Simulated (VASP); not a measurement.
# NaAu2 (Fd-3m) in VASP: single point with r2SCAN

Aim: the single point of NaAu2 with r2SCAN.

Program: VASP 6.6.1. These are calculated values, not measurements. Logs are shortened: lines on timing, memory, paths and dates and some standing lists are left out, and cuts for length are marked.

## 1. The cell of the first run

It takes space group Fd-3m (No. 227, cubic). Conventional cell: a = 7.851 Å, b = 7.851 Å, c = 7.851 Å, α = 90.00°, β = 90.00°, γ = 90.00°. Within 4.3 Å of Na (site symmetry -43m) lie 12 Au at 3.25 Å and 4 Na at 3.40 Å. Within 3.7 Å of Au (site symmetry -3m) lie 6 Au at 2.78 Å and 6 Na at 3.25 Å.

## 2. Single point, r2SCAN

Input file POSCAR:

```
NaAu2
1.0
    0.0000000000      3.9255580996      3.9255580996
    3.9255580996      0.0000000000      3.9255580996
    3.9255580996      3.9255580996      0.0000000000
Na Au
2 4
Direct
    0.0000000000      0.0000000000      0.0000000000
    0.2500000000      0.2500000000      0.2500000000
    0.6250000000      0.6250000000      0.6250000000
    0.1250000000      0.6250000000      0.6250000000
    0.6250000000      0.6250000000      0.1250000000
    0.6250000000      0.1250000000      0.6250000000
```

Input file INCAR.step1:

```
PREC = Accurate
ENCUT = 520
ISMEAR = -1
SIGMA = 0.0327
LREAL = F
LASPH = T
NELM = 100
NBANDS = 38
GGA = PE
ALGO = Normal
EDIFF = 1E-4
LWAVE = T
LCHARG = F
```

Input file INCAR.step2:

```
PREC = Accurate
ENCUT = 520
EDIFF = 1E-6
ISMEAR = -1
SIGMA = 0.0327
LREAL = F
LASPH = T
NELM = 100
ALGO = Normal
ISIF = 2
LWAVE = F
LCHARG = F
METAGGA = R2SCAN
LMIXTAU = T
NBANDS = 38
ISTART = 1
```

Input file KPOINTS:

```
regular mesh
0
Gamma
  8 8 8
```

Potentials or basis: VASP PAW PBE potentials, release 64 (Na_pv, Au).

Launch:

```bash
> cat potpaw_PBE.64/Na_pv/POTCAR potpaw_PBE.64/Au/POTCAR > POTCAR
> cp INCAR.step1 INCAR
> mpirun -np 1 vasp_std > vasp.out
> cp INCAR.step2 INCAR
> mpirun -np 1 vasp_std > vasp.out
```

OUTCAR:

```text
PREC = Accurate
   ENCUT = 520
   EDIFF = 1E-6
   ISMEAR = -1
   LREAL = F
   LASPH = T
   NELM = 100
   ISIF = 2
   METAGGA = R2SCAN
   ISTART = 1

 ion  position               nearest neighbor table
   1  0.000  0.000  0.000-
   2  0.250  0.250  0.250-
   3  0.625  0.625  0.625-   4 2.78   5 2.78   6 2.78   5 2.78   6 2.78   4 2.78
   4  0.125  0.625  0.625-   3 2.78   5 2.78   6 2.78   3 2.78   5 2.78   6 2.78
   5  0.625  0.625  0.125-   3 2.78   3 2.78   4 2.78   6 2.78   6 2.78   4 2.78
   6  0.625  0.125  0.625-   3 2.78   5 2.78   3 2.78   4 2.78   5 2.78   4 2.78

  LATTYP: Found a face centered cubic cell.
 ALAT       =     7.8511161992

  Lattice vectors:

 A1 = (   0.0000000000,   3.9255580996,   3.9255580996)
 A2 = (   3.9255580996,   0.0000000000,   3.9255580996)
 A3 = (   3.9255580996,   3.9255580996,   0.0000000000)

Analysis of symmetry for initial positions (statically):
=====================================================================
 Subroutine PRICEL returns:
 Original cell was already a primitive cell.

 Routine SETGRP: Setting up the symmetry group for a
 face centered cubic supercell.

 Subroutine GETGRP returns: Found 48 space group operations
 (whereof 24 operations were pure point group operations)
 out of a pool of 48 trial point group operations.

The static configuration has the point symmetry T_d .
 The point group associated with its full space group is O_h .

Analysis of symmetry for dynamics (positions and initial velocities):
=====================================================================
 Subroutine PRICEL returns:
 Original cell was already a primitive cell.

 Routine SETGRP: Setting up the symmetry group for a
 face centered cubic supercell.

 Subroutine GETGRP returns: Found 48 space group operations
 (whereof 24 operations were pure point group operations)
 out of a pool of 48 trial point group operations.

The dynamic configuration has the point symmetry T_d .
 The point group associated with its full space group is O_h .

 Subroutine INISYM returns: Found 48 space group operations
 (whereof 24 operations are pure point group operations),
 and found     1 'primitive' translations

----------------------------------------------------------------------------------------

                                     Primitive cell

  volume of cell :     120.9858

  direct lattice vectors                    reciprocal lattice vectors
     0.000000000  3.925558100  3.925558100    -0.127370424  0.127370424  0.127370424
     3.925558100  0.000000000  3.925558100     0.127370424 -0.127370424  0.127370424
     3.925558100  3.925558100  0.000000000     0.127370424  0.127370424 -0.127370424

  length of vectors
     5.551577504  5.551577504  5.551577504     0.220612046  0.220612046  0.220612046

  position of ions in fractional coordinates (direct lattice)
     0.000000000  0.000000000  0.000000000
     0.250000000  0.250000000  0.250000000
     0.625000000  0.625000000  0.625000000
     0.125000000  0.625000000  0.625000000
     0.625000000  0.625000000  0.125000000
     0.625000000  0.125000000  0.625000000

  ion indices of the primitive-cell ions
   primitive index   ion index
                 1           1
                 2           2
                 3           3
                 4           4
                 5           5
                 6           6

----------------------------------------------------------------------------------------

 KPOINTS: regular mesh

Automatic generation of k-mesh.
 Grid dimensions read from file:
 generate k-points for:    8    8    8

 Generating k-lattice:

  Cartesian coordinates                     Fractional coordinates (reciprocal lattice)
    -0.015921303  0.015921303  0.015921303     0.125000000  0.000000000  0.000000000
     0.015921303 -0.015921303  0.015921303     0.000000000  0.125000000  0.000000000
     0.015921303  0.015921303 -0.015921303     0.000000000  0.000000000  0.125000000

  Length of vectors
     0.027576506  0.027576506  0.027576506

  Shift w.r.t. Gamma in fractional coordinates (k-lattice)
     0.000000000  0.000000000  0.000000000

 Subroutine IBZKPT returns following result:
 ===========================================

 Found     29 irreducible k-points:

 Following reciprocal coordinates:
            Coordinates               Weight
  0.000000  0.000000  0.000000      1.000000
  0.125000  0.000000  0.000000      8.000000
  0.250000  0.000000  0.000000      8.000000
  0.375000  0.000000  0.000000      8.000000
  0.500000  0.000000  0.000000      4.000000
  0.125000  0.125000  0.000000      6.000000
[... 16 lines left out ...]
  0.500000  0.250000  0.125000     48.000000
 -0.375000  0.250000  0.125000     24.000000
 [... further k-points ...]
   k-points           NKPTS =     29   k-points in BZ     NKDIM =     29   number of bands    NBANDS=     38
   number of dos      NEDOS =    301   number of ions     NIONS =      6
   total plane-waves  NPLWV =  74088
   dimension x,y,z NGX =    42 NGY =   42 NGZ =   42
   dimension x,y,z NGXF=    84 NGYF=   84 NGZF=   84
   ions per type =               2   4
   NGX,Y,Z   is equivalent  to a cutoff of  12.58, 12.58, 12.58 a.u.
   NGXF,Y,Z  is equivalent  to a cutoff of  25.15, 25.15, 25.15 a.u.
 SYSTEM =  unknown system
   PREC   = accura    normal or accurate (medium, high low for compatibility)
   ISTART =      1    job   : 0-new  1-cont  2-samecut
   ICHARG =      0    charge: 1-file 2-atom 10-const
   ISPIN  =      1    spin polarized calculation?
   LNONCOLLINEAR =      F non collinear calculations
   LSORBIT =      F    spin-orbit coupling
   LASPH  =      T    aspherical Exc in radial PAW
   ENCUT  =  520.0 eV  38.22 Ry    6.18 a.u.  10.32 10.32 10.32*2*pi/ulx,y,z
   NELM   =    100;   NELMIN=  2; NELMDL=  0     # of ELM steps
   EDIFF  = 0.1E-05   stopping-criterion for ELM
   LREAL  =      F    real-space projection
   EDIFFG = 0.1E-04   stopping-criterion for IOM
   NSW    =      0    number of steps for IOM
   IBRION =     -1    ionic relax: 0-MD 1-quasi-New 2-CG
   NFREE  =      0    steps in history (QN), initial steepest desc. (CG)
   ISIF   =      2    stress and relaxation
   ISYM   =      2    0-nonsym 1-usesym 2-fastsym
   POTIM  = 0.5000    time-step for ionic-motion
   TEBEG  =    0.0;   TEEND  =   0.0 temperature during run
   PSTRESS=    0.0 pullay stress
   NELECT =      58.0000    total number of electrons
   NUPDOWN=      -1.0000    fix difference up-down
   EMIN   =  10.00;   EMAX   =-10.00  energy-range for DOS
   EFERMI =   0.00;   METHOD = LEGACY
   ISMEAR =    -1;   SIGMA  =   0.03  broadening in eV -4-tet -1-fermi 0-gaus
   EFERMI_NEDOS =   21; number of points for ismear=-14 and -15
   IALGO  =     38    algorithm
   IMIX   =      4    mixing-type and parameters
     AMIX     =   0.40;   BMIX     =  1.00
     AMIX_MAG =   1.60;   BMIX_MAG =  1.00
  volume/ion in A,a.u.               =      20.16       136.08
  Fermi-wavevector in a.u.,A,eV,Ry     =   1.281266  2.421242 22.335915  1.641643
  Thomas-Fermi vector in A             =   2.413646
   LORBIT       =      0    0 simple, 1 ext, 2 COOP (PROOUT), +10 PAW based schemes
   METAGGA = R2SCAN    functional components
   LHFCALC =     F    Hartree Fock is set to
   AEXX    =    0.0000 exact exchange contribution
   IVDW    =     0    specifies the selected vdW correction
   LEPSILON=     F    determine dielectric tensor
   LRPA    =     F    only Hartree local field effects (RPA)
 non-spin polarized calculation
  energy-cutoff  :      520.00
  volume of cell :      120.99
 maximum number of plane-waves:      3287
 NGX is ok and might be reduce to    42
   NGX = 21   NGY = 21   NGZ = 21

 number of electron      58.0000002 magnetization

 Free energy of the ion-electron system (eV)
  ---------------------------------------------------
  ext. energy  EPLUGINS =         0.00000000
  ---------------------------------------------------
  free energy    TOTEN  =      -211.88062648 eV

  energy without entropy =     -211.87387619  energy(sigma->0) =     -211.87725134

 E-fermi :   5.4288     XC(G=0): -11.1530

 val. band max:        5.4142955958   @ k =   0.3750   0.1250   0.0000
 cond. band min:       5.4340946026   @ k =  -0.2500   0.3750   0.1250
 fundamental gap:      0.0197990068
 Fermi energy:         5.4288189455

 k-point     1 :       0.0000    0.0000    0.0000
  band No.  band energies     occupation
      1     -19.7298      2.00000
      2     -19.7294      2.00000
      3     -19.7294      2.00000
      4     -19.7060      2.00000
      5     -19.7056      2.00000
      6     -19.7056      2.00000
[... 30 lines left out ...]
     37      11.5002      0.00000
     38      13.2832      0.00000

 k-point     2 :       0.1250    0.0000    0.0000
  band No.  band energies     occupation
      1     -19.7302      2.00000
      2     -19.7298      2.00000
      3     -19.7293      2.00000
      4     -19.7060      2.00000
      5     -19.7055      2.00000
      6     -19.7052      2.00000
[... 30 lines left out ...]
     37      11.9167      0.00000
     38      12.6576      0.00000

 k-point     3 :       0.2500    0.0000    0.0000
  band No.  band energies     occupation
      1     -19.7310      2.00000
      2     -19.7306      2.00000
      3     -19.7292      2.00000
      4     -19.7064      2.00000
      5     -19.7047      2.00000
      6     -19.7043      2.00000
[... 30 lines left out ...]
     37      12.2219      0.00000
     38      13.5329      0.00000

 k-point     4 :       0.3750    0.0000    0.0000
  band No.  band energies     occupation
      1     -19.7318      2.00000
      2     -19.7314      2.00000
      3     -19.7296      2.00000
      4     -19.7065      2.00000
      5     -19.7039      2.00000
      6     -19.7035      2.00000
[... 30 lines left out ...]
     37      12.6004      0.00000
     38      14.4835      0.00000
[... 703 lines left out ...]
      4     -19.7095      2.00000
      5     -19.7033      2.00000
      6     -19.7025      2.00000
[... 30 lines left out ...]
     37      13.2697      0.00000
     38      13.5106      0.00000

 k-point    23 :       0.5000    0.2500    0.1250
  band No.  band energies     occupation
      1     -19.7345      2.00000
      2     -19.7326      2.00000
      3     -19.7250      2.00000
      4     -19.7108      2.00000
      5     -19.7026      2.00000
      6     -19.7014      2.00000
[... 30 lines left out ...]
     37      12.9019      0.00000
     38      14.5185      0.00000

 k-point    24 :      -0.3750    0.2500    0.1250
  band No.  band energies     occupation
      1     -19.7350      2.00000
      2     -19.7329      2.00000
      3     -19.7245      2.00000
      4     -19.7112      2.00000
      5     -19.7023      2.00000
      6     -19.7010      2.00000
[... 30 lines left out ...]
     37      12.9830      0.00000
     38      14.1997      0.00000

 [... further k-points ...]
[... 5 lines left out ...]
  --------------------------------------------------------------------------------------
  -------------------------------------------------------------------------------------
  Total       -0.0046961     -0.0046961     -0.0046961     -0.0000000     -0.0000000     -0.0000000
  in kB       -0.0621890     -0.0621890     -0.0621890     -0.0000000     -0.0000000     -0.0000000
  external PRESSURE =      -0.0621890 kB  Pullay stress =       0.0000000 kB

 VOLUME and BASIS-vectors are now :
 -----------------------------------------------------------------------------
  energy-cutoff  :      520.00
  volume of cell :      120.99
      direct lattice vectors                 reciprocal lattice vectors
     0.000000000  3.925558100  3.925558100    -0.127370424  0.127370424  0.127370424
     3.925558100  0.000000000  3.925558100     0.127370424 -0.127370424  0.127370424
     3.925558100  3.925558100  0.000000000     0.127370424  0.127370424 -0.127370424

 POSITION                                       TOTAL-FORCE (eV/Angst)
 -----------------------------------------------------------------------------------
      0.00000      0.00000      0.00000        -0.000000     -0.000000      0.000000
      1.96278      1.96278      1.96278         0.000000      0.000000     -0.000000
      4.90695      4.90695      4.90695        -0.000000      0.000000      0.000000
      4.90695      2.94417      2.94417        -0.000000     -0.000000      0.000000
      2.94417      2.94417      4.90695        -0.000000      0.000000      0.000000
      2.94417      4.90695      2.94417        -0.000000     -0.000000      0.000000
 -----------------------------------------------------------------------------------
    total drift:                                0.000000      0.000000      0.000000

  FREE ENERGIE OF THE ION-ELECTRON SYSTEM (eV)
  ---------------------------------------------------
  free  energy   TOTEN  =      -211.8806264815 eV

  energy  without entropy=     -211.8738761902  energy(sigma->0) =     -211.87725134
```

It took 7.3 min on 1 thread of AMD EPYC 7R13 (Zen 3), shared host; peak memory 0.3 GiB.

What came out:

* Free energy: -211.8806 eV
* Pressure: 0.0 GPa
* Band gap on the k mesh: zero (band 29 reaches 6.61 eV, above the bottom of band 30 at 4.45 eV)

Caveat: the PAW data sets were made with another functional, which shifts forces and pressure a little; spin-orbit coupling is left out, which moves the levels of the heavy elements.
